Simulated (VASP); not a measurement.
# Sc3SnB (Pm-3m) in VASP: further runs

The runs below take Sc3SnB through single point, with PBEsol.

Everything below comes from runs of VASP 6.6.1. Logs are shortened: lines on timing, memory, paths and dates and some standing lists are left out, and cuts for length are marked.

### Step 1. The cell of the first run

The structure is cubic, space group Pm-3m (No. 221). Conventional cell: a = 4.571 Å, b = 4.571 Å, c = 4.571 Å, α = 90.00°, β = 90.00°, γ = 90.00°. Within 3.0 Å of Sc (site symmetry 4/mmm) lie 2 B at 2.29 Å. Within 4.3 Å of Sn (site symmetry m-3m) lie 12 Sc at 3.23 Å and 8 B at 3.96 Å. B (site symmetry m-3m) has 6 Sc at 2.29 Å within 3.0 Å.

### Step 2. Single point, PBEsol

Contents of INCAR:

```
PREC = Accurate ; ENCUT = 520
EDIFF = 1E-7 ; ISMEAR = -1
SIGMA = 0.05 ; LREAL = F
LASPH = T ; NELM = 100
ALGO = Normal ; ISIF = 2
LWAVE = F ; LCHARG = F
GGA = PS ; NBANDS = 33
```

Contents of KPOINTS:

```
regular mesh
0
Gamma
  5 5 5
```

Contents of POSCAR:

```
Sc3SnB
1.0
    4.5710000000      0.0000000000      0.0000000000
    0.0000000000      4.5710000000      0.0000000000
    0.0000000000      0.0000000000      4.5710000000
Sc Sn B
3 1 1
Direct
    0.0000000000      0.5000000000      0.5000000000
    0.5000000000      0.0000000000      0.5000000000
    0.5000000000      0.5000000000      0.0000000000
    0.0000000000      0.0000000000      0.0000000000
    0.5000000000      0.5000000000      0.5000000000
```

Potentials or basis: VASP PAW PBE potentials, release 64 (Sc_sv, Sn_d, B).

Started as:

```
$ cat potpaw_PBE.64/Sc_sv/POTCAR potpaw_PBE.64/Sn_d/POTCAR potpaw_PBE.64/B/POTCAR > POTCAR
$ mpirun -np 1 vasp_std > vasp.out
```

OUTCAR:

```text
PREC = Accurate
   ENCUT = 520
   EDIFF = 1E-7
   ISMEAR = -1
   LREAL = F
   LASPH = T
   NELM = 100
   ISIF = 2
   GGA = PS

 ion  position               nearest neighbor table
   1  0.000  0.500  0.500-   5 2.29   5 2.29   4 3.23   2 3.23   3 3.23   4 3.23   2 3.23   4 3.23
                             4 3.23   2 3.23   3 3.23   3 3.23   3 3.23   2 3.23
   2  0.500  0.000  0.500-   5 2.29   5 2.29   4 3.23   1 3.23   3 3.23   4 3.23   1 3.23   3 3.23
                             3 3.23   3 3.23   1 3.23   4 3.23   4 3.23   1 3.23
   3  0.500  0.500  0.000-   5 2.29   5 2.29   4 3.23   1 3.23   1 3.23   2 3.23   2 3.23   2 3.23
                             4 3.23   2 3.23   1 3.23   4 3.23   1 3.23   4 3.23
   4  0.000  0.000  0.000-   1 3.23   2 3.23   3 3.23   1 3.23   2 3.23   1 3.23   3 3.23   1 3.23
                             2 3.23   3 3.23   2 3.23   3 3.23
   5  0.500  0.500  0.500-   1 2.29   2 2.29   3 2.29   3 2.29   2 2.29   1 2.29

  LATTYP: Found a simple cubic cell.
 ALAT       =     4.5710000000

  Lattice vectors:

 A1 = (   4.5710000000,   0.0000000000,   0.0000000000)
 A2 = (   0.0000000000,   4.5710000000,   0.0000000000)
 A3 = (   0.0000000000,   0.0000000000,   4.5710000000)

Analysis of symmetry for initial positions (statically):
=====================================================================
 Subroutine PRICEL returns:
 Original cell was already a primitive cell.

 Routine SETGRP: Setting up the symmetry group for a
 simple cubic supercell.

 Subroutine GETGRP returns: Found 48 space group operations
 (whereof 48 operations were pure point group operations)
 out of a pool of 48 trial point group operations.

The static configuration has the point symmetry O_h .

Analysis of symmetry for dynamics (positions and initial velocities):
=====================================================================
 Subroutine PRICEL returns:
 Original cell was already a primitive cell.

 Routine SETGRP: Setting up the symmetry group for a
 simple cubic supercell.

 Subroutine GETGRP returns: Found 48 space group operations
 (whereof 48 operations were pure point group operations)
 out of a pool of 48 trial point group operations.

The dynamic configuration has the point symmetry O_h .

 Subroutine INISYM returns: Found 48 space group operations
 (whereof 48 operations are pure point group operations),
 and found     1 'primitive' translations

----------------------------------------------------------------------------------------

                                     Primitive cell

  volume of cell :      95.5067

  direct lattice vectors                    reciprocal lattice vectors
     4.571000000  0.000000000  0.000000000     0.218770510  0.000000000  0.000000000
     0.000000000  4.571000000  0.000000000     0.000000000  0.218770510  0.000000000
     0.000000000  0.000000000  4.571000000     0.000000000  0.000000000  0.218770510

  length of vectors
     4.571000000  4.571000000  4.571000000     0.218770510  0.218770510  0.218770510

  position of ions in fractional coordinates (direct lattice)
     0.000000000  0.500000000  0.500000000
     0.500000000  0.000000000  0.500000000
     0.500000000  0.500000000  0.000000000
     0.000000000  0.000000000  0.000000000
     0.500000000  0.500000000  0.500000000

  ion indices of the primitive-cell ions
   primitive index   ion index
                 1           1
                 2           2
                 3           3
                 4           4
                 5           5

----------------------------------------------------------------------------------------

 KPOINTS: regular mesh

Automatic generation of k-mesh.
 Grid dimensions read from file:
 generate k-points for:    5    5    5

 Generating k-lattice:

  Cartesian coordinates                     Fractional coordinates (reciprocal lattice)
     0.043754102  0.000000000  0.000000000     0.200000000  0.000000000  0.000000000
     0.000000000  0.043754102  0.000000000     0.000000000  0.200000000  0.000000000
     0.000000000  0.000000000  0.043754102     0.000000000  0.000000000  0.200000000

  Length of vectors
     0.043754102  0.043754102  0.043754102

  Shift w.r.t. Gamma in fractional coordinates (k-lattice)
     0.000000000  0.000000000  0.000000000

 Subroutine IBZKPT returns following result:
 ===========================================

 Found     10 irreducible k-points:

 Following reciprocal coordinates:
            Coordinates               Weight
  0.000000  0.000000  0.000000      1.000000
  0.200000  0.000000  0.000000      6.000000
  0.400000  0.000000  0.000000      6.000000
  0.200000  0.200000  0.000000     12.000000
  0.400000  0.200000  0.000000     24.000000
  0.400000  0.400000  0.000000     12.000000
  0.200000  0.200000  0.200000      8.000000
  0.400000  0.200000  0.200000     24.000000
  0.400000  0.400000  0.200000     24.000000
  0.400000  0.400000  0.400000      8.000000
   k-points           NKPTS =     10   k-points in BZ     NKDIM =     10   number of bands    NBANDS=     33
   number of dos      NEDOS =    301   number of ions     NIONS =      5
   total plane-waves  NPLWV =  46656
   dimension x,y,z NGX =    36 NGY =   36 NGZ =   36
   dimension x,y,z NGXF=    72 NGYF=   72 NGZF=   72
   ions per type =               3   1   1
   NGX,Y,Z   is equivalent  to a cutoff of  13.09, 13.09, 13.09 a.u.
   NGXF,Y,Z  is equivalent  to a cutoff of  26.19, 26.19, 26.19 a.u.
 SYSTEM =  unknown system
   PREC   = accura    normal or accurate (medium, high low for compatibility)
   ISTART =      0    job   : 0-new  1-cont  2-samecut
   ICHARG =      2    charge: 1-file 2-atom 10-const
   ISPIN  =      1    spin polarized calculation?
   LNONCOLLINEAR =      F non collinear calculations
   LSORBIT =      F    spin-orbit coupling
   LASPH  =      T    aspherical Exc in radial PAW
   ENCUT  =  520.0 eV  38.22 Ry    6.18 a.u.   8.50  8.50  8.50*2*pi/ulx,y,z
   NELM   =    100;   NELMIN=  2; NELMDL= -5     # of ELM steps
   EDIFF  = 0.1E-06   stopping-criterion for ELM
   LREAL  =      F    real-space projection
   EDIFFG = 0.1E-05   stopping-criterion for IOM
   NSW    =      0    number of steps for IOM
   IBRION =     -1    ionic relax: 0-MD 1-quasi-New 2-CG
   NFREE  =      0    steps in history (QN), initial steepest desc. (CG)
   ISIF   =      2    stress and relaxation
   ISYM   =      2    0-nonsym 1-usesym 2-fastsym
   POTIM  = 0.5000    time-step for ionic-motion
   TEBEG  =    0.0;   TEEND  =   0.0 temperature during run
   PSTRESS=    0.0 pullay stress
   NELECT =      50.0000    total number of electrons
   NUPDOWN=      -1.0000    fix difference up-down
   EMIN   =  10.00;   EMAX   =-10.00  energy-range for DOS
   EFERMI =   0.00;   METHOD = LEGACY
   ISMEAR =    -1;   SIGMA  =   0.05  broadening in eV -4-tet -1-fermi 0-gaus
   EFERMI_NEDOS =   21; number of points for ismear=-14 and -15
   IALGO  =     38    algorithm
   IMIX   =      4    mixing-type and parameters
     AMIX     =   0.40;   BMIX     =  1.00
     AMIX_MAG =   1.60;   BMIX_MAG =  1.00
  volume/ion in A,a.u.               =      19.10       128.90
  Fermi-wavevector in a.u.,A,eV,Ry     =   1.319432  2.493365 23.686386  1.740900
  Thomas-Fermi vector in A             =   2.449330
   LORBIT       =      0    0 simple, 1 ext, 2 COOP (PROOUT), +10 PAW based schemes
   GGA     = PS    functional components
   LHFCALC =     F    Hartree Fock is set to
   AEXX    =    0.0000 exact exchange contribution
   IVDW    =     0    specifies the selected vdW correction
   LEPSILON=     F    determine dielectric tensor
   LRPA    =     F    only Hartree local field effects (RPA)
 non-spin polarized calculation
  energy-cutoff  :      520.00
  volume of cell :       95.51
 maximum number of plane-waves:      2596
 NGX is ok and might be reduce to    36
   NGX = 17   NGY = 17   NGZ = 17

 number of electron      50.0000029 magnetization

 Free energy of the ion-electron system (eV)
  ---------------------------------------------------
  ext. energy  EPLUGINS =         0.00000000
  ---------------------------------------------------
  free energy    TOTEN  =       -34.27612476 eV

  energy without entropy =      -34.26400311  energy(sigma->0) =      -34.27006394

 E-fermi :   5.4553     XC(G=0): -10.7600

 val. band max:        5.4328888248   @ k =   0.0000   0.0000   0.0000
 cond. band min:       5.5265573943   @ k =   0.2000   0.0000   0.0000
 fundamental gap:      0.0936685695
 Fermi energy:         5.4553091694

 k-point     1 :       0.0000    0.0000    0.0000
  band No.  band energies     occupation
      1     -43.3325      2.00000
      2     -43.2588      2.00000
      3     -43.2588      2.00000
      4     -22.2292      2.00000
      5     -22.2292      2.00000
      6     -22.2292      2.00000
[... 25 lines left out ...]
     32       8.0505      0.00000
     33       8.0506      0.00000

 k-point     2 :       0.2000    0.0000    0.0000
  band No.  band energies     occupation
      1     -43.3263      2.00000
      2     -43.2650      2.00000
      3     -43.2587      2.00000
      4     -22.2137      2.00000
      5     -22.2137      2.00000
      6     -22.2094      2.00000
[... 25 lines left out ...]
     32       8.8491      0.00000
     33       8.8924      0.00000

 k-point     3 :       0.4000    0.0000    0.0000
  band No.  band energies     occupation
      1     -43.3119      2.00000
      2     -43.2794      2.00000
      3     -43.2586      2.00000
      4     -22.1805      2.00000
      5     -22.1805      2.00000
      6     -22.1699      2.00000
[... 25 lines left out ...]
     32       8.3963      0.00000
     33       8.4915      0.00000

 k-point     4 :       0.2000    0.2000    0.0000
  band No.  band energies     occupation
      1     -43.3206      2.00000
      2     -43.2672      2.00000
      3     -43.2621      2.00000
      4     -22.2266      2.00000
      5     -22.1987      2.00000
      6     -22.1759      2.00000
[... 169 lines left out ...]
     32       8.2886      0.00000
     33       8.3659      0.00000

 k-point     9 :       0.4000    0.4000    0.2000
  band No.  band energies     occupation
      1     -43.2931      2.00000
      2     -43.2808      2.00000
      3     -43.2755      2.00000
      4     -22.2528      2.00000
      5     -22.2131      2.00000
      6     -22.2023      2.00000
[... 25 lines left out ...]
     32       8.3130      0.00000
     33       8.4854      0.00000

 k-point    10 :       0.4000    0.4000    0.4000
  band No.  band energies     occupation
      1     -43.2878      2.00000
      2     -43.2807      2.00000
      3     -43.2807      2.00000
      4     -22.2557      2.00000
      5     -22.2479      2.00000
      6     -22.2479      2.00000
[... 25 lines left out ...]
     32       8.4398      0.00000
     33       8.4599      0.00000

------------------------ aborting loop because EDIFF is reached ----------------------------------------

  FORCE on cell =-STRESS in cart. coord.  units (eV):
  Direction    XX          YY          ZZ          XY          YZ          ZX
  --------------------------------------------------------------------------------------
  -------------------------------------------------------------------------------------
  Total        1.1931366      1.1931366      1.1931366     -0.0000000     -0.0000000     -0.0000000
  in kB       20.0155298     20.0155298     20.0155298     -0.0000000     -0.0000000     -0.0000000
  external PRESSURE =      20.0155298 kB  Pullay stress =       0.0000000 kB

 VOLUME and BASIS-vectors are now :
 -----------------------------------------------------------------------------
  energy-cutoff  :      520.00
  volume of cell :       95.51
      direct lattice vectors                 reciprocal lattice vectors
     4.571000000  0.000000000  0.000000000     0.218770510  0.000000000  0.000000000
     0.000000000  4.571000000  0.000000000     0.000000000  0.218770510  0.000000000
     0.000000000  0.000000000  4.571000000     0.000000000  0.000000000  0.218770510

 POSITION                                       TOTAL-FORCE (eV/Angst)
 -----------------------------------------------------------------------------------
      0.00000      2.28550      2.28550         0.000000      0.000000      0.000000
      2.28550      0.00000      2.28550         0.000000      0.000000      0.000000
      2.28550      2.28550      0.00000         0.000000      0.000000      0.000000
      0.00000      0.00000      0.00000         0.000000      0.000000      0.000000
      2.28550      2.28550      2.28550         0.000000      0.000000      0.000000
 -----------------------------------------------------------------------------------
    total drift:                                0.000000      0.000000      0.000000

  FREE ENERGIE OF THE ION-ELECTRON SYSTEM (eV)
  ---------------------------------------------------
  free  energy   TOTEN  =       -34.2761247589 eV

  energy  without entropy=      -34.2640031115  energy(sigma->0) =      -34.27006394
```

Run time: 31 s. Hardware: 1 thread of Intel Xeon Platinum 8259CL at 2.50GHz (Skylake/Cascade Lake), shared host; peak memory 0.21 GiB.

Results:

- Free energy: -34.2761 eV
- Pressure: 2.0 GPa
- Band gap on the k mesh: zero (filled and empty bands touch)

Levels at points of the mesh, in eV from the Fermi level:
| k point | band 21 | band 22 | band 23 | band 24 | band 25 | band 26 | band 27 | band 28 | band 29 | band 30 |
| --- | --- | --- | --- | --- | --- | --- | --- | --- | --- | --- |
| (0.00, 0.00, 0.00) | -0.83 | -0.83 | -0.58 | -0.58 | -0.02 | -0.02 | -0.02 | 2.53 | 2.53 | 2.53 |

Caveat: the PAW data sets were made with another functional, which shifts forces and pressure a little; spin-orbit coupling is left out, which moves the levels of the heavy elements.

### Step 3. Single point, PBEsol

This run uses another cell than the first one, of 19.87 Å³/atom.

Contents of INCAR:

```
ALGO = Normal
EDIFF = 1E-6
ENCUT = 520
GGA = PS
ISIF = 2
ISMEAR = -1
LASPH = True
LCHARG = True
LELF = True
LREAL = False
LVHAR = True
LWAVE = False
NBANDS = 33
NELM = 100
PREC = Accurate
SIGMA = 0.05
```

Contents of KPOINTS:

```
k-points
0
Gamma
  5 5 5
```

Edit POSCAR of step 2 so:

```diff
@@ -2,5 +2,5 @@
 1.0
-    4.5710000000      0.0000000000      0.0000000000
-    0.0000000000      4.5710000000      0.0000000000
-    0.0000000000      0.0000000000      4.5710000000
+    4.6311516349      0.0000000000      0.0000000000
+    0.0000000000      4.6311516349      0.0000000000
+    0.0000000000      0.0000000000      4.6311516349
 Sc Sn B
```

Potentials or basis: VASP PAW PBE potentials, release 64 (Sc_sv, Sn_d, B).

Started as:

```
$ cat potpaw_PBE.64/Sc_sv/POTCAR potpaw_PBE.64/Sn_d/POTCAR potpaw_PBE.64/B/POTCAR > POTCAR
$ mpirun -np 1 vasp_std > vasp.out
```

Run time: 29 s. Hardware: 1 thread of Intel Xeon Platinum 8259CL at 2.50GHz (Skylake/Cascade Lake), shared host; peak memory 0.21 GiB.

It converged, with:

- Free energy: -34.2825 eV
- Pressure: -1.5 GPa
- Band gap on the k mesh: zero (filled and empty bands touch)

Levels at points of the mesh, in eV from the Fermi level:
```
           k point  band 23  band 24  band 25  band 26  band 27  band 28
(0.00, 0.00, 0.00)    -0.55    -0.55     0.00     0.00     0.00     2.41
```

Caveat: the PAW data sets were made with another functional, which shifts forces and pressure a little; spin-orbit coupling is left out, which moves the levels of the heavy elements.

### Step 4. Single point, PBEsol

This run uses another cell than the first one, of 20.63 Å³/atom.

Contents of INCAR:

```
  ALGO = Normal
  EDIFF = 1E-6
  ENCUT = 520
  GGA = PS
  ISIF = 2
  ISMEAR = -1
  LASPH = T
  LCHARG = F
  LREAL = F
  LWAVE = F
  NBANDS = 33
  NELM = 80
  PREC = Accurate
  SIGMA = 0.05
```

KPOINTS is that of step 3.

Edit POSCAR of step 3 so:

```diff
@@ -2,5 +2,5 @@
 1.0
-    4.6311516349      0.0000000000      0.0000000000
-    0.0000000000      4.6311516349      0.0000000000
-    0.0000000000      0.0000000000      4.6311516349
+    4.6897800314      0.0000000000      0.0000000000
+    0.0000000000      4.6897800314      0.0000000000
+    0.0000000000      0.0000000000      4.6897800314
 Sc Sn B
```

Started as:

```
$ cat potpaw_PBE.64/Sc_sv/POTCAR potpaw_PBE.64/Sn_d/POTCAR potpaw_PBE.64/B/POTCAR > POTCAR
$ mpirun -np 1 vasp_std > vasp.out
```

Wall time 28 s (1 thread of Intel Xeon Platinum 8259CL at 2.50GHz (Skylake/Cascade Lake), shared host); peak memory 0.21 GiB.

Results (log left out):

```yaml
Free_energy: -34.2125 eV
Pressure: -4.4 GPa
Band_gap_on_the_k_mesh: zero (filled and empty bands touch)
```

Levels at points of the mesh, in eV from the Fermi level:
| k point | band 23 | band 24 | band 25 | band 26 | band 27 | band 28 |
| --- | --- | --- | --- | --- | --- | --- |
| (0.00, 0.00, 0.00) | -0.52 | -0.52 | 0.02 | 0.02 | 0.02 | 2.31 |

Caveat: the cell stands under tension; the PAW data sets were made with another functional, which shifts forces and pressure a little; spin-orbit coupling is left out, which moves the levels of the heavy elements.

### Step 5. Single point, PBEsol

This run uses another cell than the first one, of 21.39 Å³/atom.

Contents of INCAR:

```
SYSTEM = Sc3SnB
  PREC = Accurate
  ENCUT = 520
  EDIFF = 1E-6
  ISMEAR = -1
  SIGMA = 0.05
  LREAL = .FALSE.
  LASPH = .TRUE.
  NELM = 60
  ALGO = Normal
  ISIF = 2
  LWAVE = .FALSE.
  LCHARG = .FALSE.
  GGA = PS
  NBANDS = 33
```

Contents of KPOINTS:

```
Automatic mesh
0
G
  5 5 5
  0 0 0
```

Edit POSCAR of step 4 so:

```diff
@@ -2,5 +2,5 @@
 1.0
-    4.6897800314      0.0000000000      0.0000000000
-    0.0000000000      4.6897800314      0.0000000000
-    0.0000000000      0.0000000000      4.6897800314
+    4.7469781079      0.0000000000      0.0000000000
+    0.0000000000      4.7469781079      0.0000000000
+    0.0000000000      0.0000000000      4.7469781079
 Sc Sn B
```

Started as:

```
$ cat potpaw_PBE.64/Sc_sv/POTCAR potpaw_PBE.64/Sn_d/POTCAR potpaw_PBE.64/B/POTCAR > POTCAR
$ mpirun -np 1 vasp_std > vasp.out
```

Run time: 32 s. Hardware: 1 thread of Intel Xeon Platinum 8259CL at 2.50GHz (Skylake/Cascade Lake), shared host; peak memory 0.21 GiB.

Results (log left out):

```yaml
Free_energy: -34.0796 eV
Pressure: -6.8 GPa
Band_gap_on_the_k_mesh: zero (bands 25 and 26 overlap by 0.02 eV)
```

Levels at points of the mesh, in eV from the Fermi level:
```tsv
k point	band 22	band 23	band 24	band 25	band 26	band 27	band 28	band 29
(0.00, 0.00, 0.00)	-0.91	-0.49	-0.49	0.04	0.04	0.04	2.21	2.21
```

Caveat: the cell stands under tension; the PAW data sets were made with another functional, which shifts forces and pressure a little; spin-orbit coupling is left out, which moves the levels of the heavy elements.

### Step 6. Summary

```csv
cell,gap on the mesh (eV),pressure (GPa)
"a = 4.571 Å, 5 atoms",none,2.0
"a = 4.631 Å, 5 atoms",none,-1.5
"a = 4.690 Å, 5 atoms",none,-4.4
"a = 4.747 Å, 5 atoms",none,-6.8
```

Alike in all rows: task single point; level PBEsol; potentials or basis VASP PAW PBE potentials, release 64 (Sc_sv, Sn_d, B); no spin polarisation; k mesh 5 × 5 × 5; cutoff (eV) 520; smearing fermi-dirac 0.05 eV.

Caveats: the PAW data sets were made with another functional, which shifts forces and pressure a little; spin-orbit coupling is left out, which moves the levels of the heavy elements; the cell stands under tension (at least some runs).

Absolute energies hang on the potentials; compare differences alone.
